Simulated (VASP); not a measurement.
# YS (Immm) in VASP: notebook, part 2 of 2

VASP 6.6.1.

## Step 3: Single point, r2SCAN (strain +0.0875 x Voigt [0, 0, 0, 1, 0, 0])

The input, POSCAR:

```
YS
1.0
    0.0000000000      2.8636846875      2.8636846875
    2.7436500000      0.1200346875      2.7436500000
    2.7436500000      2.7436500000      0.1200346875
Y S
1 1
Direct
    0.5000000000      0.5000000000      0.5000000000
    0.0000000000      0.0000000000      0.0000000000
```

The input, INCAR.step1:

```
SYSTEM = YS
ALGO = Normal
EDIFF = 1E-4
ENCUT = 520
GGA = PE
ISMEAR = 0
LASPH = .True.
LCHARG = .False.
LREAL = .False.
LWAVE = .True.
NBANDS = 16
NELM = 60
PREC = Accurate
SIGMA = 0.15
```

The input, INCAR.step2:

```
SYSTEM = YS
ALGO = Normal
EDIFF = 1E-6
ENCUT = 520
ISIF = 2
ISMEAR = 0
ISTART = 1
LASPH = .True.
LCHARG = .False.
LMIXTAU = .True.
LREAL = .False.
LWAVE = .False.
METAGGA = R2SCAN
NBANDS = 16
NELM = 60
PREC = Accurate
SIGMA = 0.15
```

The input, KPOINTS:

```
k-points
0
Gamma
  16 16 16
  0 0 0
```

Potentials or basis: VASP PAW PBE potentials, release 64 (Y_sv, S).

Launch:

```
$ cat potpaw_PBE.64/Y_sv/POTCAR potpaw_PBE.64/S/POTCAR > POTCAR
$ cp INCAR.step1 INCAR
$ mpirun -np 1 vasp_std > vasp.out
$ cp INCAR.step2 INCAR
$ mpirun -np 1 vasp_std > vasp.out
```

OUTCAR:

```text
SYSTEM = YS
   EDIFF = 1E-6
   ENCUT = 520
   ISIF = 2
   ISMEAR = 0
   ISTART = 1
   LASPH = .True.
   LREAL = .False.
   METAGGA = R2SCAN
   NELM = 60
   PREC = Accurate

 ion  position               nearest neighbor table
   1  0.500  0.500  0.500-   2 2.74   2 2.74   2 2.75   2 2.75   2 2.75   2 2.75
   2  0.000  0.000  0.000-   1 2.74   1 2.74   1 2.75   1 2.75   1 2.75   1 2.75

  LATTYP: Found a body centered orthorhombic cell.
 ALAT       =     3.7103523574
 B/A-ratio  =     1.0915032680
 C/A-ratio  =     1.4789161437

  Lattice vectors:

 A1 = (  -2.7436500000,   2.7436500000,   0.1200346875)
 A2 = (  -2.7436500000,  -2.7436500000,  -0.1200346875)
 A3 = (   2.7436500000,   0.1200346875,   2.7436500000)

Analysis of symmetry for initial positions (statically):
=====================================================================
 Subroutine PRICEL returns:
 Original cell was already a primitive cell.

 Routine SETGRP: Setting up the symmetry group for a
 body centered orthorhombic supercell.

 Subroutine GETGRP returns: Found  8 space group operations
 (whereof  8 operations were pure point group operations)
 out of a pool of  8 trial point group operations.

The static configuration has the point symmetry D_2h.

Analysis of symmetry for dynamics (positions and initial velocities):
=====================================================================
 Subroutine PRICEL returns:
 Original cell was already a primitive cell.

 Routine SETGRP: Setting up the symmetry group for a
 body centered orthorhombic supercell.

 Subroutine GETGRP returns: Found  8 space group operations
 (whereof  8 operations were pure point group operations)
 out of a pool of  8 trial point group operations.

The dynamic configuration has the point symmetry D_2h.

 Subroutine INISYM returns: Found  8 space group operations
 (whereof  8 operations are pure point group operations),
 and found     1 'primitive' translations

[... 105 lines left out ...]
   NELECT =      17.0000    total number of electrons
   NUPDOWN=      -1.0000    fix difference up-down
   EMIN   =  10.00;   EMAX   =-10.00  energy-range for DOS
   EFERMI =   0.00;   METHOD = LEGACY
   ISMEAR =     0;   SIGMA  =   0.15  broadening in eV -4-tet -1-fermi 0-gaus
   EFERMI_NEDOS =   21; number of points for ismear=-14 and -15
   IALGO  =     38    algorithm
   IMIX   =      4    mixing-type and parameters
     AMIX     =   0.40;   BMIX     =  1.00
     AMIX_MAG =   1.60;   BMIX_MAG =  1.00
  volume/ion in A,a.u.               =      20.61       139.11
  Fermi-wavevector in a.u.,A,eV,Ry     =   1.218512  2.302654 20.201540  1.484771
  Thomas-Fermi vector in A             =   2.353796
   LORBIT       =      0    0 simple, 1 ext, 2 COOP (PROOUT), +10 PAW based schemes
   METAGGA = R2SCAN    functional components
   LHFCALC =     F    Hartree Fock is set to
   AEXX    =    0.0000 exact exchange contribution
   IVDW    =     0    specifies the selected vdW correction
   LEPSILON=     F    determine dielectric tensor
   LRPA    =     F    only Hartree local field effects (RPA)
 non-spin polarized calculation
 Gauss-broadening in eV      SIGMA  =   0.15
  energy-cutoff  :      520.00
  volume of cell :       41.23
 maximum number of plane-waves:      1132
   NGX = 15   NGY = 15   NGZ = 15

 number of electron      17.0000000 magnetization

 Free energy of the ion-electron system (eV)
  ---------------------------------------------------
  ext. energy  EPLUGINS =         0.00000000
  ---------------------------------------------------
  free energy    TOTEN  =       -32.80522250 eV

  energy without entropy =      -32.79671562  energy(sigma->0) =      -32.80096906

 E-fermi :   7.1216     XC(G=0): -11.0751

 val. band max:        7.1203220065   @ k =  -0.1250  -0.4375   0.3125
 cond. band min:       7.1365979511   @ k =   0.2500  -0.0625   0.0625
 fundamental gap:      0.0162759446
 Fermi energy:         7.1216321853

 k-point     1 :       0.0000    0.0000    0.0000
  band No.  band energies     occupation
      1     -37.9637      2.00000
      2     -17.2684      2.00000
      3     -17.2448      2.00000
      4     -17.2073      2.00000
      5      -8.9490      2.00000
      6       3.0353      2.00000
[... 433 lines left out ...]
      3     -17.2598      2.00000
      4     -17.2245      2.00000
      5      -8.6808      2.00000
      6       1.9935      2.00000
[... 8 lines left out ...]
     15      15.3306      0.00000
     16      17.8503      0.00000

 [... further k-points ...]
[... 5 lines left out ...]
  --------------------------------------------------------------------------------------
  -------------------------------------------------------------------------------------
  Total        0.5035480      0.6282650      0.6282650     -0.0000000     -0.6999907      0.0000000
  in kB       19.5689425     24.4157118     24.4157118     -0.0000000    -27.2031253      0.0000000
  external PRESSURE =      22.8001220 kB  Pullay stress =       0.0000000 kB

 VOLUME and BASIS-vectors are now :
 -----------------------------------------------------------------------------
  energy-cutoff  :      520.00
  volume of cell :       41.23
      direct lattice vectors                 reciprocal lattice vectors
     0.000000000  2.863684688  2.863684688    -0.182238988  0.174600228  0.174600228
     2.743650000  0.120034688  2.743650000     0.182238988 -0.190576720  0.190576720
     2.743650000  2.743650000  0.120034688     0.182238988  0.190576720 -0.190576720

 POSITION                                       TOTAL-FORCE (eV/Angst)
 -----------------------------------------------------------------------------------
      2.74365      2.86368      2.86368        -0.000000     -0.000000      0.000000
      0.00000      0.00000      0.00000         0.000000      0.000000     -0.000000
 -----------------------------------------------------------------------------------
    total drift:                               -0.000000     -0.000000      0.000000

  FREE ENERGIE OF THE ION-ELECTRON SYSTEM (eV)
  ---------------------------------------------------
  free  energy   TOTEN  =       -32.8052225021 eV

  energy  without entropy=      -32.7967156179  energy(sigma->0) =      -32.80096906
```

OUTCAR.step1:

```text
SYSTEM = YS
   EDIFF = 1E-4
   ENCUT = 520
   GGA = PE
   ISMEAR = 0
   LASPH = .True.
   LREAL = .False.
[... 678 lines left out ...]
      2.74365      2.86368      2.86368         0.000000      0.000000      0.000000
      0.00000      0.00000      0.00000         0.000000     -0.000000     -0.000000
 -----------------------------------------------------------------------------------
    total drift:                               -0.000000     -0.000000      0.000000

  FREE ENERGIE OF THE ION-ELECTRON SYSTEM (eV)
  ---------------------------------------------------
  free  energy   TOTEN  =       -14.5699234745 eV

  energy  without entropy=      -14.5609449132  energy(sigma->0) =      -14.56543419
```

OSZICAR.step1:

```text
N       E                     dE             d eps       ncg     rms          rms(c)
DAV:   1     0.591952536461E+02    0.59195E+02   -0.77816E+03 19904   0.957E+02
DAV:   2    -0.113447762322E+02   -0.70540E+02   -0.66456E+02 26720   0.214E+02
DAV:   3    -0.152813660211E+02   -0.39366E+01   -0.39103E+01 31816   0.376E+01
DAV:   4    -0.153722313934E+02   -0.90865E-01   -0.90835E-01 23600   0.535E+00
DAV:   5    -0.153743259733E+02   -0.20946E-02   -0.20945E-02 28464   0.654E-01    0.261E+01
DAV:   6    -0.146274975348E+02    0.74683E+00   -0.10214E+00 24328   0.636E+00    0.194E+01
DAV:   7    -0.145819276941E+02    0.45570E-01   -0.42615E-01 30080   0.409E+00    0.652E+00
DAV:   8    -0.145710071369E+02    0.10921E-01   -0.89782E-02 23984   0.184E+00    0.568E-01
DAV:   9    -0.145700681504E+02    0.93899E-03   -0.70915E-03 22704   0.544E-01    0.191E-01
DAV:  10    -0.145699111833E+02    0.15697E-03   -0.50388E-04 24256   0.191E-01    0.141E-01
DAV:  11    -0.145699234745E+02   -0.12291E-04   -0.10307E-04 15416   0.778E-02
   1 F= -.14569923E+02 E0= -.14565434E+02  d E =-.897856E-02
```

Run time: 15 min. Hardware: 1 thread of Intel Xeon 6975P-C (Granite Rapids), shared host; peak memory 0.55 GiB.

What came out:

```yaml
Free_energy: -32.8052 eV
Pressure: 2.3 GPa
Band_gap_on_the_k_mesh: zero (an odd number of electrons rules out a gap without spin polarisation)
```

Stress tensor (GPa, compression positive):
```
 1.96  0.00  0.00
 0.00  2.44 -2.72
 0.00 -2.72  2.44
```

Caveat: the cell differs from its parent crystal (strain +0.0875 x Voigt [0, 0, 0, 1, 0, 0]); the PAW data sets were made with another functional, which shifts forces and pressure a little; an odd number of electrons without spin polarisation forces a metal; a magnetic or distorted state may lie lower.
